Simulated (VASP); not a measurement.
# Ti2Ga (P6_3/mmc) in VASP: further runs

The runs below take Ti2Ga through single point, with r2SCAN.

Everything below comes from runs of VASP 6.6.1. Logs are shortened: lines on timing, memory, paths and dates and some standing lists are left out, and cuts for length are marked.

### Step 1. The cell of the first run

Symmetry: P6_3/mmc, No. 194, hexagonal system. Conventional cell: a = 4.510 Å, b = 4.510 Å, c = 5.500 Å, α = 90.00°, β = 90.00°, γ = 120.00°. Within 3.4 Å of Ti (site symmetry -6m2) lie 5 Ga at 2.60 to 2.75 Å and 6 Ti at 2.94 Å. Within 3.6 Å of Ti (site symmetry -3m) lie 8 Ti at 2.75 to 2.94 Å and 6 Ga at 2.94 Å. Ga (site symmetry -6m2) has 11 Ti at 2.60 to 2.94 Å within 3.4 Å.

### Step 2. Single point, r2SCAN

POSCAR reads:

```
Ti2Ga
1.0
    4.5099980207      0.0000000000      0.0000000000
   -2.2549990103      3.9057728569      0.0000000000
    0.0000000000      0.0000000000      5.5000000000
Ti Ga
4 2
Direct
    0.3333333333      0.6666666667      0.7500000000
    0.6666666667      0.3333333333      0.2500000000
    0.0000000000      0.0000000000      0.0000000000
    0.0000000000      0.0000000000      0.5000000000
    0.3333333333      0.6666666667      0.2500000000
    0.6666666667      0.3333333333      0.7500000000
```

INCAR.step1 reads:

```
SYSTEM = Ti2Ga
ALGO     = Normal         ! electronic algorithm
EDIFF    = 1E-4           ! SCF threshold, eV
ENCUT    = 520            ! plane-wave cutoff, eV
GGA      = PE             ! functional
ISMEAR   = 0              ! smearing method
LASPH    = .True.         ! aspherical terms in the spheres
LCHARG   = .False.        ! write CHGCAR
LREAL    = .False.        ! projectors in reciprocal space
LWAVE    = .True.         ! write WAVECAR
NBANDS   = 46             ! bands
NELM     = 100            ! most SCF steps
PREC     = Accurate       ! precision mode
SIGMA    = 0.1            ! smearing width, eV
```

INCAR.step2 reads:

```
SYSTEM = Ti2Ga
ALGO     = Normal         ! electronic algorithm
EDIFF    = 1E-7           ! SCF threshold, eV
ENCUT    = 520            ! plane-wave cutoff, eV
ISIF     = 2              ! what is computed and relaxed
ISMEAR   = 0              ! smearing method
ISTART   = 1            
LASPH    = .True.         ! aspherical terms in the spheres
LCHARG   = .False.        ! write CHGCAR
LMIXTAU  = .True.       
LREAL    = .False.        ! projectors in reciprocal space
LWAVE    = .False.        ! write WAVECAR
METAGGA  = R2SCAN         ! meta-GGA
NBANDS   = 46             ! bands
NELM     = 100            ! most SCF steps
PREC     = Accurate       ! precision mode
SIGMA    = 0.1            ! smearing width, eV
```

KPOINTS reads:

```
k-points
0
Gamma
  6 6 4
  0 0 0
```

Potentials or basis: VASP PAW PBE potentials, release 64 (Ti_sv, Ga_d).

On the command line:

```
$ cat potpaw_PBE.64/Ti_sv/POTCAR potpaw_PBE.64/Ga_d/POTCAR > POTCAR
$ cp INCAR.step1 INCAR
$ mpirun -np 1 vasp_std > vasp.out
$ cp INCAR.step2 INCAR
$ mpirun -np 1 vasp_std > vasp.out
```

OUTCAR:

```text
SYSTEM = Ti2Ga
   EDIFF = 1E-7
   ENCUT = 520
   ISIF = 2
   ISMEAR = 0
   ISTART = 1
   LASPH = .True.
   LREAL = .False.
   METAGGA = R2SCAN
   NELM = 100
   PREC = Accurate

 ion  position               nearest neighbor table
   1  0.333  0.667  0.750-   6 2.60   6 2.60   6 2.60   5 2.75   5 2.75
   2  0.667  0.333  0.250-   5 2.60   5 2.60   5 2.60   6 2.75   6 2.75
   3  0.000  0.000  0.000-   4 2.75   4 2.75
   4  0.000  0.000  0.500-   3 2.75   3 2.75
   5  0.333  0.667  0.250-   2 2.60   2 2.60   2 2.60   1 2.75   1 2.75
   6  0.667  0.333  0.750-   1 2.60   1 2.60   1 2.60   2 2.75   2 2.75

  LATTYP: Found a hexagonal cell.
 ALAT       =     4.5099980207
 C/A-ratio  =     1.2195127303

  Lattice vectors:

 A1 = (   4.5099980207,   0.0000000000,   0.0000000000)
 A2 = (  -2.2549990103,   3.9057728569,   0.0000000000)
 A3 = (   0.0000000000,   0.0000000000,   5.5000000000)

Analysis of symmetry for initial positions (statically):
=====================================================================
 Subroutine PRICEL returns:
 Original cell was already a primitive cell.

 Routine SETGRP: Setting up the symmetry group for a
 hexagonal supercell.

 Subroutine GETGRP returns: Found 24 space group operations
 (whereof 12 operations were pure point group operations)
 out of a pool of 24 trial point group operations.

The static configuration has the point symmetry D_3d.
 The point group associated with its full space group is D_6h.

Analysis of symmetry for dynamics (positions and initial velocities):
=====================================================================
 Subroutine PRICEL returns:
 Original cell was already a primitive cell.

 Routine SETGRP: Setting up the symmetry group for a
 hexagonal supercell.

 Subroutine GETGRP returns: Found 24 space group operations
 (whereof 12 operations were pure point group operations)
 out of a pool of 24 trial point group operations.

The dynamic configuration has the point symmetry D_3d.
 The point group associated with its full space group is D_6h.

 Subroutine INISYM returns: Found 24 space group operations
 (whereof 12 operations are pure point group operations),
 and found     1 'primitive' translations

----------------------------------------------------------------------------------------

                                     Primitive cell

  volume of cell :      96.8827

  direct lattice vectors                    reciprocal lattice vectors
     4.509998021  0.000000000  0.000000000     0.221729587  0.128015637  0.000000000
    -2.254999010  3.905772857  0.000000000     0.000000000  0.256031274  0.000000000
     0.000000000  0.000000000  5.500000000     0.000000000  0.000000000  0.181818182

  length of vectors
     4.509998021  4.509998021  5.500000000     0.256031274  0.256031274  0.181818182

  position of ions in fractional coordinates (direct lattice)
     0.333333333  0.666666667  0.750000000
     0.666666667  0.333333333  0.250000000
     0.000000000  0.000000000  0.000000000
     0.000000000  0.000000000  0.500000000
     0.333333333  0.666666667  0.250000000
     0.666666667  0.333333333  0.750000000

  ion indices of the primitive-cell ions
   primitive index   ion index
                 1           1
                 2           2
                 3           3
                 4           4
                 5           5
                 6           6

----------------------------------------------------------------------------------------

 KPOINTS: k-points

Automatic generation of k-mesh.
 Grid dimensions read from file:
 generate k-points for:    6    6    4

 Generating k-lattice:

  Cartesian coordinates                     Fractional coordinates (reciprocal lattice)
     0.036954931  0.021335939  0.000000000     0.166666667  0.000000000  0.000000000
     0.000000000  0.042671879  0.000000000     0.000000000  0.166666667  0.000000000
     0.000000000  0.000000000  0.045454545     0.000000000  0.000000000  0.250000000

  Length of vectors
     0.042671879  0.042671879  0.045454545

  Shift w.r.t. Gamma in fractional coordinates (k-lattice)
     0.000000000  0.000000000  0.000000000

 Subroutine IBZKPT returns following result:
 ===========================================

 Found     21 irreducible k-points:

 Following reciprocal coordinates:
            Coordinates               Weight
  0.000000  0.000000  0.000000      1.000000
  0.166667  0.000000  0.000000      6.000000
  0.333333 -0.000000  0.000000      6.000000
  0.500000  0.000000  0.000000      3.000000
  0.166667  0.166667  0.000000      6.000000
  0.333333  0.166667  0.000000     12.000000
[... 13 lines left out ...]
  0.333333  0.166667  0.500000     12.000000
  0.333333  0.333333  0.500000      2.000000
   k-points           NKPTS =     21   k-points in BZ     NKDIM =     21   number of bands    NBANDS=     46
   number of dos      NEDOS =    301   number of ions     NIONS =      6
   total plane-waves  NPLWV =  54432
   dimension x,y,z NGX =    36 NGY =   36 NGZ =   42
   dimension x,y,z NGXF=    72 NGYF=   72 NGZF=   84
   ions per type =               4   2
   NGX,Y,Z   is equivalent  to a cutoff of  13.27, 13.27, 12.70 a.u.
   NGXF,Y,Z  is equivalent  to a cutoff of  26.54, 26.54, 25.39 a.u.
 SYSTEM =  Ti2Ga
   PREC   = accura    normal or accurate (medium, high low for compatibility)
   ISTART =      1    job   : 0-new  1-cont  2-samecut
   ICHARG =      0    charge: 1-file 2-atom 10-const
   ISPIN  =      1    spin polarized calculation?
   LNONCOLLINEAR =      F non collinear calculations
   LSORBIT =      F    spin-orbit coupling
   LASPH  =      T    aspherical Exc in radial PAW
   ENCUT  =  520.0 eV  38.22 Ry    6.18 a.u.   8.39  8.39 10.23*2*pi/ulx,y,z
   NELM   =    100;   NELMIN=  2; NELMDL=  0     # of ELM steps
   EDIFF  = 0.1E-06   stopping-criterion for ELM
   LREAL  =      F    real-space projection
   EDIFFG = 0.1E-05   stopping-criterion for IOM
   NSW    =      0    number of steps for IOM
   IBRION =     -1    ionic relax: 0-MD 1-quasi-New 2-CG
   NFREE  =      0    steps in history (QN), initial steepest desc. (CG)
   ISIF   =      2    stress and relaxation
   ISYM   =      2    0-nonsym 1-usesym 2-fastsym
   POTIM  = 0.5000    time-step for ionic-motion
   TEBEG  =    0.0;   TEEND  =   0.0 temperature during run
   PSTRESS=    0.0 pullay stress
   NELECT =      74.0000    total number of electrons
   NUPDOWN=      -1.0000    fix difference up-down
   EMIN   =  10.00;   EMAX   =-10.00  energy-range for DOS
   EFERMI =   0.00;   METHOD = LEGACY
   ISMEAR =     0;   SIGMA  =   0.10  broadening in eV -4-tet -1-fermi 0-gaus
   EFERMI_NEDOS =   21; number of points for ismear=-14 and -15
   IALGO  =     38    algorithm
   IMIX   =      4    mixing-type and parameters
     AMIX     =   0.40;   BMIX     =  1.00
     AMIX_MAG =   1.60;   BMIX_MAG =  1.00
  volume/ion in A,a.u.               =      16.15       108.97
  Fermi-wavevector in a.u.,A,eV,Ry     =   1.496477  2.827932 30.469480  2.239444
  Thomas-Fermi vector in A             =   2.608489
   LORBIT       =      0    0 simple, 1 ext, 2 COOP (PROOUT), +10 PAW based schemes
   METAGGA = R2SCAN    functional components
   LHFCALC =     F    Hartree Fock is set to
   AEXX    =    0.0000 exact exchange contribution
   IVDW    =     0    specifies the selected vdW correction
   LEPSILON=     F    determine dielectric tensor
   LRPA    =     F    only Hartree local field effects (RPA)
 non-spin polarized calculation
 Gauss-broadening in eV      SIGMA  =   0.10
  energy-cutoff  :      520.00
  volume of cell :       96.88
 maximum number of plane-waves:      2648
 NGX is ok and might be reduce to    36
   NGX = 17   NGY = 17   NGZ = 21

 number of electron      73.9999979 magnetization

 Free energy of the ion-electron system (eV)
  ---------------------------------------------------
  ext. energy  EPLUGINS =         0.00000000
  ---------------------------------------------------
  free energy    TOTEN  =       -77.47349628 eV

  energy without entropy =      -77.44020754  energy(sigma->0) =      -77.45685191

 E-fermi :   8.0749     XC(G=0): -12.8893

 val. band max:        8.0462148010   @ k =   0.3333   0.1667   0.5000
 cond. band min:       8.0775218539   @ k =   0.3333  -0.0000   0.2500
 fundamental gap:      0.0313070529
 Fermi energy:         8.0748907064

 k-point     1 :       0.0000    0.0000    0.0000
  band No.  band energies     occupation
      1     -50.9399      2.00000
      2     -50.9126      2.00000
      3     -50.7814      2.00000
      4     -50.7254      2.00000
      5     -26.3200      2.00000
      6     -26.2367      2.00000
[... 38 lines left out ...]
     45      10.8535      0.00000
     46      10.8535      0.00000

 k-point     2 :       0.1667    0.0000    0.0000
  band No.  band energies     occupation
      1     -50.9352      2.00000
      2     -50.9128      2.00000
      3     -50.7858      2.00000
      4     -50.7254      2.00000
      5     -26.3489      2.00000
      6     -26.2511      2.00000
[... 38 lines left out ...]
     45      10.8479      0.00000
     46      10.9443      0.00000

 k-point     3 :       0.3333   -0.0000    0.0000
  band No.  band energies     occupation
      1     -50.9245      2.00000
      2     -50.9135      2.00000
      3     -50.7957      2.00000
      4     -50.7253      2.00000
      5     -26.3924      2.00000
      6     -26.2752      2.00000
[... 38 lines left out ...]
     45      10.6677      0.00000
     46      10.7400      0.00000

 k-point     4 :       0.5000    0.0000    0.0000
  band No.  band energies     occupation
      1     -50.9169      2.00000
      2     -50.9154      2.00000
      3     -50.8012      2.00000
      4     -50.7252      2.00000
      5     -26.4099      2.00000
      6     -26.2857      2.00000
[... 773 lines left out ...]
     45      10.6211      0.00000
     46      10.6211      0.00000

 k-point    20 :       0.3333    0.1667    0.5000
  band No.  band energies     occupation
      1     -50.9158      2.00000
      2     -50.9158      2.00000
      3     -50.7638      2.00000
      4     -50.7638      2.00000
      5     -26.2827      2.00000
      6     -26.2827      2.00000
[... 38 lines left out ...]
     45      10.4135      0.00000
     46      10.4135      0.00000

 k-point    21 :       0.3333    0.3333    0.5000
  band No.  band energies     occupation
      1     -50.9146      2.00000
      2     -50.9146      2.00000
      3     -50.7649      2.00000
      4     -50.7649      2.00000
      5     -26.3008      2.00000
      6     -26.3008      2.00000
[... 38 lines left out ...]
     45      10.5190      0.00000
     46      10.5190      0.00000

------------------------ aborting loop because EDIFF is reached ----------------------------------------

  FORCE on cell =-STRESS in cart. coord.  units (eV):
  Direction    XX          YY          ZZ          XY          YZ          ZX
  --------------------------------------------------------------------------------------
  -------------------------------------------------------------------------------------
  Total       -0.4048172     -0.4048172     -1.1592440     -0.0000000      0.0000000     -0.0000000
  in kB       -6.6945833     -6.6945833    -19.1707631     -0.0000000      0.0000000     -0.0000000
  external PRESSURE =     -10.8533099 kB  Pullay stress =       0.0000000 kB

 VOLUME and BASIS-vectors are now :
 -----------------------------------------------------------------------------
  energy-cutoff  :      520.00
  volume of cell :       96.88
      direct lattice vectors                 reciprocal lattice vectors
     4.509998021  0.000000000  0.000000000     0.221729587  0.128015637  0.000000000
    -2.254999010  3.905772857  0.000000000     0.000000000  0.256031274  0.000000000
     0.000000000  0.000000000  5.500000000     0.000000000  0.000000000  0.181818182

 POSITION                                       TOTAL-FORCE (eV/Angst)
 -----------------------------------------------------------------------------------
     -0.00000      2.60385      4.12500        -0.000000      0.000000      0.000000
      2.25500      1.30192      1.37500        -0.000000     -0.000000      0.000000
      0.00000      0.00000      0.00000        -0.000000     -0.000000      0.000000
      0.00000      0.00000      2.75000         0.000000     -0.000000      0.000000
     -0.00000      2.60385      1.37500         0.000000     -0.000000      0.000000
      2.25500      1.30192      4.12500        -0.000000     -0.000000      0.000000
 -----------------------------------------------------------------------------------
    total drift:                                0.000000     -0.000000      0.000000

  FREE ENERGIE OF THE ION-ELECTRON SYSTEM (eV)
  ---------------------------------------------------
  free  energy   TOTEN  =       -77.4734962792 eV

  energy  without entropy=      -77.4402075415  energy(sigma->0) =      -77.45685191
```

It took 5.8 min on 1 thread of Intel Xeon Platinum 8488C (Sapphire Rapids), shared host; peak memory 0.27 GiB.

What came out:

- Free energy: -77.4735 eV
- Pressure: -1.1 GPa
- Band gap on the k mesh: zero (bands 37 and 38 overlap by 1.03 eV)

Caveat: the PAW data sets were made with another functional, which shifts forces and pressure a little.

[end of part 1 of 2]

The gap in the log of VASP goes by the Fermi energy; the results here count the filled bands.